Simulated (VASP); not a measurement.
Wanted: the native input for a VASP 6.6.1 run.

| Quantity | Value |
| --- | --- |
| Task | density of states |
| Functional | PBE |
| Potentials or basis | VASP PAW PBE potentials, release 64 (I, Mn_pv) |
| Cutoff | 520 eV |
| k mesh | 5 × 5 × 1 |
| Occupations | fermi-dirac, width 0.05 eV |
| Spin | collinear spin, antiferromagnetic start |
| Starting moments | [0.0, 0.0, 0.0, 0.0, 4.0, -4.0] μB |
| Hubbard terms | Mn d U = 3 eV |
| Dipole correction | yes |
| k mesh for the DOS | 8 × 8 × 1 |
| Occupations for the DOS | gaussian |
| Further INCAR settings | ALGO = Fast; EDIFF = 1e-06 |

The system is MnI2, a slab with vacuum.

```
I Mn
1.0
     4.16000    0.00000    0.00000
    -2.08000    3.60267    0.00000
     0.00000    0.00000   25.23000
I Mn
4 2
Direct
  0.66667 0.33333 0.29727
  0.33333 0.66667 0.43242
  0.66667 0.33333 0.56758
  0.33333 0.66667 0.70273
  0.00000 0.00000 0.36484
  0.00000 0.00000 0.63516
```

These files were run (other wordings do the same):

POSCAR

```
MnI2
1.0
    4.1600018707      0.0000000000      0.0000000000
   -2.0800009353      3.6026672998      0.0000000000
    0.0000000000      0.0000000000     25.2300000000
I Mn
4 2
Direct
    0.6666666667      0.3333333334      0.2972651605
    0.3333333333      0.6666666666      0.4324217202
    0.6666666667      0.3333333334      0.5675782798
    0.3333333333      0.6666666666      0.7027348395
    0.0000000000      0.0000000000      0.3648434403
    0.0000000000      0.0000000000      0.6351565597
```

INCAR.step1

```
PREC = Accurate ; ENCUT = 520
EDIFF = 1E-6 ; ISMEAR = -1
SIGMA = 0.05 ; LREAL = F
LASPH = T ; NELM = 120
ALGO = Fast ; ISIF = 2
LWAVE = F ; LCHARG = T
ISPIN = 2 ; MAGMOM = 0 0 0 0 4 -4
LMAXMIX = 4 ; LDAU = T
LDAUTYPE = 2 ; LDAUL = -1 2
LDAUU = 0 3 ; LDAUJ = 0 0
LDAUPRINT = 1 ; LDIPOL = T
IDIPOL = 3 ; DIPOL = 0.5 0.5 0.500
GGA = PE
```

KPOINTS.step1

```
regular mesh
0
Gamma
  5 5 1
```

INCAR.step2

```
PREC = Accurate ; ENCUT = 520
EDIFF = 1E-6 ; ISMEAR = 0
SIGMA = 0.05 ; LREAL = F
LASPH = T ; NELM = 120
ALGO = Fast ; ISIF = 2
LWAVE = F ; LCHARG = F
ISPIN = 2 ; MAGMOM = 0 0 0 0 4 -4
LORBIT = 11 ; LMAXMIX = 4
LDAU = T ; LDAUTYPE = 2
LDAUL = -1 2 ; LDAUU = 0 3
LDAUJ = 0 0 ; LDAUPRINT = 1
LDIPOL = T ; IDIPOL = 3
DIPOL = 0.5 0.5 0.500 ; GGA = PE
NEDOS = 1001 ; ICHARG = 11
```

KPOINTS.step2

```
regular mesh
0
Gamma
  8 8 1
```

Potentials or basis: VASP PAW PBE potentials, release 64 (I, Mn_pv).

Launch:

```console
$ cat potpaw_PBE.64/I/POTCAR potpaw_PBE.64/Mn_pv/POTCAR > POTCAR
$ cp INCAR.step1 INCAR
$ cp KPOINTS.step1 KPOINTS
$ mpirun -np 1 vasp_std > vasp.out
$ cp INCAR.step2 INCAR
$ cp KPOINTS.step2 KPOINTS
$ mpirun -np 1 vasp_std > vasp.out
```

Results of the run:

The net moment is 0.00 μB per cell. The site moments are I +0.05, -0.05; Mn +4.55, -4.55 μB and the valence electrons inside the program's atomic spheres are I 4.32; Mn 11.22.

Run time: 6.7 min on 1 thread of Intel(R) Xeon(R) Platinum 8488C (Sapphire Rapids) (shared host), peak memory 0.66 GiB.
